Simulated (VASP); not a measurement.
# CsLuS2 (P6_3/mmc) in VASP: single point with PBEsol

Aim: the single point of CsLuS2 with PBEsol.

All numbers are computed with VASP 6.6.1; they aren't measurements. Logs are shortened: lines on timing, memory, paths and dates and some standing lists are left out, and cuts for length are marked.

## 1. Starting point

It takes space group P6_3/mmc (No. 194, hexagonal). Conventional cell: a = 3.989 Å, b = 3.989 Å, c = 16.057 Å, α = 90.00°, β = 90.00°, γ = 120.00°. Around Cs (site symmetry -6m2) lie 6 S at 3.46 Å. Around Lu (site symmetry -3m) lie 6 S at 2.71 Å. S (site symmetry 3m) is surrounded by 3 Lu at 2.71 Å.

The cell comes from a database or a generator and needn't be the stable form of this composition.

## 2. Single point, PBEsol

Input file INCAR:

```
SYSTEM = CsLuS2
ALGO = Normal ; EDIFF = 1E-6
ENCUT = 520 ; GGA = PS
ISIF = 2 ; ISMEAR = 0
LASPH = .True. ; LCHARG = .False.
LREAL = .False. ; LWAVE = .False.
NBANDS = 56 ; NELM = 60
PREC = Accurate ; SIGMA = 0.01
```

Input file KPOINTS:

```
k-points
0
Gamma
  5 5 1
  0 0 0
```

Input file POSCAR:

```
CsLuS2
1.0
    3.9892120000      0.0000000000      0.0000000000
   -1.9946060000      3.4547590000      0.0000000000
    0.0000000000      0.0000000000     16.0565760000
Cs Lu S
2 2 4
Direct
    0.3333333333      0.6666666667      0.2500000000
    0.6666666667      0.3333333333      0.7500000000
    0.0000000000      0.0000000000      0.5000000000
    0.0000000000      0.0000000000      0.0000000000
    0.3333333333      0.6666666667      0.9108820000
    0.6666666667      0.3333333333      0.0891180000
    0.6666666667      0.3333333333      0.4108820000
    0.3333333333      0.6666666667      0.5891180000
```

Potentials or basis: VASP PAW PBE potentials, release 64 (Cs_sv, Lu, S).

Started as:

```
cat potpaw_PBE.64/Cs_sv/POTCAR potpaw_PBE.64/Lu/POTCAR potpaw_PBE.64/S/POTCAR > POTCAR
mpirun -np 1 vasp_std > vasp.out
```

OUTCAR:

```text
SYSTEM = CsLuS2
   EDIFF = 1E-6
   ENCUT = 520
   GGA = PS
   ISIF = 2
   ISMEAR = 0
   LASPH = .True.
   LREAL = .False.
   NELM = 60
   PREC = Accurate

 ion  position               nearest neighbor table
   1  0.333  0.667  0.250-
   2  0.667  0.333  0.750-
   3  0.000  0.000  0.500-   7 2.71   8 2.71   7 2.71   8 2.71   7 2.71   8 2.71
   4  0.000  0.000  0.000-   5 2.71   6 2.71   6 2.71   5 2.71   6 2.71   5 2.71
   5  0.333  0.667  0.911-   4 2.71   4 2.71   4 2.71
   6  0.667  0.333  0.089-   4 2.71   4 2.71   4 2.71
   7  0.667  0.333  0.411-   3 2.71   3 2.71   3 2.71
   8  0.333  0.667  0.589-   3 2.71   3 2.71   3 2.71

  LATTYP: Found a hexagonal cell.
 ALAT       =     3.9892120000
 C/A-ratio  =     4.0249994234

  Lattice vectors:

 A1 = (   3.9892120000,   0.0000000000,   0.0000000000)
 A2 = (  -1.9946060000,   3.4547590000,   0.0000000000)
 A3 = (   0.0000000000,   0.0000000000,  16.0565760000)

Analysis of symmetry for initial positions (statically):
=====================================================================
 Subroutine PRICEL returns:
 Original cell was already a primitive cell.

 Routine SETGRP: Setting up the symmetry group for a
 hexagonal supercell.

 Subroutine GETGRP returns: Found 24 space group operations
 (whereof 12 operations were pure point group operations)
 out of a pool of 24 trial point group operations.

The static configuration has the point symmetry D_3d.
 The point group associated with its full space group is D_6h.

Analysis of symmetry for dynamics (positions and initial velocities):
=====================================================================
 Subroutine PRICEL returns:
 Original cell was already a primitive cell.

 Routine SETGRP: Setting up the symmetry group for a
 hexagonal supercell.

 Subroutine GETGRP returns: Found 24 space group operations
 (whereof 12 operations were pure point group operations)
 out of a pool of 24 trial point group operations.

The dynamic configuration has the point symmetry D_3d.
 The point group associated with its full space group is D_6h.

 Subroutine INISYM returns: Found 24 space group operations
 (whereof 12 operations are pure point group operations),
 and found     1 'primitive' translations

----------------------------------------------------------------------------------------

                                     Primitive cell

  volume of cell :     221.2880

  direct lattice vectors                    reciprocal lattice vectors
     3.989212000  0.000000000  0.000000000     0.250676073  0.144727896  0.000000000
    -1.994606000  3.454759000  0.000000000     0.000000000  0.289455791  0.000000000
     0.000000000  0.000000000 16.056576000     0.000000000  0.000000000  0.062279779

  length of vectors
     3.989212000  3.989212058 16.056576000     0.289455795  0.289455791  0.062279779

  position of ions in fractional coordinates (direct lattice)
     0.333333333  0.666666667  0.250000000
     0.666666667  0.333333333  0.750000000
     0.000000000  0.000000000  0.500000000
     0.000000000  0.000000000  0.000000000
     0.333333333  0.666666667  0.910882000
     0.666666667  0.333333333  0.089118000
     0.666666667  0.333333333  0.410882000
     0.333333333  0.666666667  0.589118000

  ion indices of the primitive-cell ions
   primitive index   ion index
                 1           1
                 2           2
                 3           3
                 4           4
                 5           5
                 6           6
                 7           7
                 8           8

----------------------------------------------------------------------------------------

 KPOINTS: k-points

Automatic generation of k-mesh.
 Grid dimensions read from file:
 generate k-points for:    5    5    1

 Generating k-lattice:

  Cartesian coordinates                     Fractional coordinates (reciprocal lattice)
     0.050135215  0.028945579  0.000000000     0.200000000  0.000000000  0.000000000
     0.000000000  0.057891158  0.000000000     0.000000000  0.200000000  0.000000000
     0.000000000  0.000000000  0.062279779     0.000000000  0.000000000  1.000000000

  Length of vectors
     0.057891159  0.057891158  0.062279779

  Shift w.r.t. Gamma in fractional coordinates (k-lattice)
     0.000000000  0.000000000  0.000000000

 Subroutine IBZKPT returns following result:
 ===========================================

 Found      5 irreducible k-points:

 Following reciprocal coordinates:
            Coordinates               Weight
  0.000000  0.000000  0.000000      1.000000
  0.200000  0.000000  0.000000      6.000000
  0.400000  0.000000  0.000000      6.000000
  0.200000  0.200000  0.000000      6.000000
  0.400000  0.200000  0.000000      6.000000
   k-points           NKPTS =      5   k-points in BZ     NKDIM =      5   number of bands    NBANDS=     56
   number of dos      NEDOS =    301   number of ions     NIONS =      8
   total plane-waves  NPLWV = 108000
   dimension x,y,z NGX =    30 NGY =   30 NGZ =  120
   dimension x,y,z NGXF=    60 NGYF=   60 NGZF=  240
   ions per type =               2   2   4
   NGX,Y,Z   is equivalent  to a cutoff of  12.50, 12.50, 12.42 a.u.
   NGXF,Y,Z  is equivalent  to a cutoff of  25.00, 25.00, 24.85 a.u.
 SYSTEM =  CsLuS2
   PREC   = accura    normal or accurate (medium, high low for compatibility)
   ISTART =      0    job   : 0-new  1-cont  2-samecut
   ICHARG =      2    charge: 1-file 2-atom 10-const
   ISPIN  =      1    spin polarized calculation?
   LNONCOLLINEAR =      F non collinear calculations
   LSORBIT =      F    spin-orbit coupling
   LASPH  =      T    aspherical Exc in radial PAW
   ENCUT  =  520.0 eV  38.22 Ry    6.18 a.u.   7.42  7.42 29.85*2*pi/ulx,y,z
   NELM   =     60;   NELMIN=  2; NELMDL= -5     # of ELM steps
   EDIFF  = 0.1E-05   stopping-criterion for ELM
   LREAL  =      F    real-space projection
[... 7 lines left out ...]
   TEBEG  =    0.0;   TEEND  =   0.0 temperature during run
   PSTRESS=    0.0 pullay stress
   NELECT =      92.0000    total number of electrons
   NUPDOWN=      -1.0000    fix difference up-down
   EMIN   =  10.00;   EMAX   =-10.00  energy-range for DOS
   EFERMI =   0.00;   METHOD = LEGACY
   ISMEAR =     0;   SIGMA  =   0.01  broadening in eV -4-tet -1-fermi 0-gaus
   EFERMI_NEDOS =   21; number of points for ismear=-14 and -15
   IALGO  =     38    algorithm
   IMIX   =      4    mixing-type and parameters
     AMIX     =   0.40;   BMIX     =  1.00
     AMIX_MAG =   1.60;   BMIX_MAG =  1.00
  volume/ion in A,a.u.               =      27.66       186.67
  Fermi-wavevector in a.u.,A,eV,Ry     =   1.221851  2.308963 20.312400  1.492919
  Thomas-Fermi vector in A             =   2.357018
   LORBIT       =      0    0 simple, 1 ext, 2 COOP (PROOUT), +10 PAW based schemes
   GGA     = PS    functional components
   LHFCALC =     F    Hartree Fock is set to
   AEXX    =    0.0000 exact exchange contribution
   IVDW    =     0    specifies the selected vdW correction
   LEPSILON=     F    determine dielectric tensor
   LRPA    =     F    only Hartree local field effects (RPA)
 non-spin polarized calculation
 Gauss-broadening in eV      SIGMA  =   0.01
  energy-cutoff  :      520.00
  volume of cell :      221.29
 maximum number of plane-waves:      5969
 NGX is ok and might be reduce to    30
   NGX = 15   NGY = 15   NGZ = 59

 number of electron      92.0000037 magnetization

 Free energy of the ion-electron system (eV)
  ---------------------------------------------------
  ext. energy  EPLUGINS =         0.00000000
  ---------------------------------------------------
  free energy    TOTEN  =       -43.95197093 eV

  energy without entropy =      -43.95197093  energy(sigma->0) =      -43.95197093

 E-fermi :   2.2873     XC(G=0):  -9.5713

 val. band max:        2.1828231773   @ k =   0.0000   0.0000   0.0000
 cond. band min:       4.2669849810   @ k =   0.4000   0.0000   0.0000
 fundamental gap:      2.0841618037
 Fermi energy:         2.2873326683

 k-point     1 :       0.0000    0.0000    0.0000
  band No.  band energies     occupation
      1     -52.7660      2.00000
      2     -52.7660      2.00000
      3     -23.4997      2.00000
      4     -23.4997      2.00000
      5     -23.3850      2.00000
      6     -23.3850      2.00000
[... 48 lines left out ...]
     55       7.2348      0.00000
     56       7.5747      0.00000

 k-point     2 :       0.2000    0.0000    0.0000
  band No.  band energies     occupation
      1     -52.7650      2.00000
      2     -52.7650      2.00000
      3     -23.4913      2.00000
      4     -23.4912      2.00000
      5     -23.4269      2.00000
      6     -23.4269      2.00000
[... 48 lines left out ...]
     55       6.9139      0.00000
     56       7.6599      0.00000

 k-point     3 :       0.4000    0.0000    0.0000
  band No.  band energies     occupation
      1     -52.7635      2.00000
      2     -52.7635      2.00000
      3     -23.4949      2.00000
      4     -23.4949      2.00000
      5     -23.4761      2.00000
      6     -23.4761      2.00000
[... 48 lines left out ...]
     55       7.6392      0.00000
     56       8.0685      0.00000

 k-point     4 :       0.2000    0.2000    0.0000
  band No.  band energies     occupation
      1     -52.7638      2.00000
      2     -52.7638      2.00000
      3     -23.4802      2.00000
      4     -23.4801      2.00000
      5     -23.4699      2.00000
      6     -23.4699      2.00000
[... 48 lines left out ...]
     55       7.5225      0.00000
     56       7.6533      0.00000

 k-point     5 :       0.4000    0.2000    0.0000
  band No.  band energies     occupation
      1     -52.7631      2.00000
      2     -52.7631      2.00000
      3     -23.4904      2.00000
      4     -23.4904      2.00000
      5     -23.4726      2.00000
      6     -23.4726      2.00000
[... 48 lines left out ...]
     55       7.8223      0.00000
     56       8.1169      0.00000

------------------------ aborting loop because EDIFF is reached ----------------------------------------

  FORCE on cell =-STRESS in cart. coord.  units (eV):
  Direction    XX          YY          ZZ          XY          YZ          ZX
  --------------------------------------------------------------------------------------
  -------------------------------------------------------------------------------------
  Total       -1.5681197     -1.5681198     -2.4731920      0.0000000      0.0000000     -0.0000000
  in kB      -11.3535579    -11.3535583    -17.9064957      0.0000000      0.0000000     -0.0000000
  external PRESSURE =     -13.5378707 kB  Pullay stress =       0.0000000 kB

 VOLUME and BASIS-vectors are now :
 -----------------------------------------------------------------------------
  energy-cutoff  :      520.00
  volume of cell :      221.29
      direct lattice vectors                 reciprocal lattice vectors
     3.989212000  0.000000000  0.000000000     0.250676073  0.144727896  0.000000000
    -1.994606000  3.454759000  0.000000000     0.000000000  0.289455791  0.000000000
     0.000000000  0.000000000 16.056576000     0.000000000  0.000000000  0.062279779

 POSITION                                       TOTAL-FORCE (eV/Angst)
 -----------------------------------------------------------------------------------
     -0.00000      2.30317      4.01414        -0.000000     -0.000000      0.000000
      1.99461      1.15159     12.04243        -0.000000      0.000000      0.000000
      0.00000      0.00000      8.02829        -0.000000     -0.000000      0.000000
      0.00000      0.00000      0.00000        -0.000000     -0.000000      0.000000
     -0.00000      2.30317     14.62565        -0.000000     -0.000000     -0.057917
      1.99461      1.15159      1.43093         0.000000      0.000000      0.057917
      1.99461      1.15159      6.59736        -0.000000      0.000000     -0.057917
     -0.00000      2.30317      9.45922         0.000000     -0.000000      0.057917
 -----------------------------------------------------------------------------------
    total drift:                               -0.000000      0.000000     -0.000000

  FREE ENERGIE OF THE ION-ELECTRON SYSTEM (eV)
  ---------------------------------------------------
  free  energy   TOTEN  =       -43.9519709284 eV

  energy  without entropy=      -43.9519709284  energy(sigma->0) =      -43.95197093
```

It took 85 s on 1 thread of Intel Xeon Platinum 8375C at 2.90GHz (Ice Lake), shared host; peak memory 0.34 GiB.

Results:

```
Free energy            : -43.9520 eV
Pressure               : -1.4 GPa
Largest force          : 0.058 eV/Å
Band gap on the k mesh : 2.08 eV, indirect (least direct gap 2.66 eV)
```

Forces in eV/Å, atoms in the order of the input:
```
Cs   0.000  0.000  0.000
Cs   0.000  0.000  0.000
Lu   0.000  0.000  0.000
Lu   0.000  0.000  0.000
S    0.000  0.000 -0.058
S    0.000  0.000  0.058
S    0.000  0.000 -0.058
S    0.000  0.000  0.058
```

Caveat: the PAW data sets were made with another functional, which shifts forces and pressure a little; spin-orbit coupling is left out, which moves the levels of the heavy elements; an odd mesh through Γ misses points on the zone boundary, where band edges often lie.
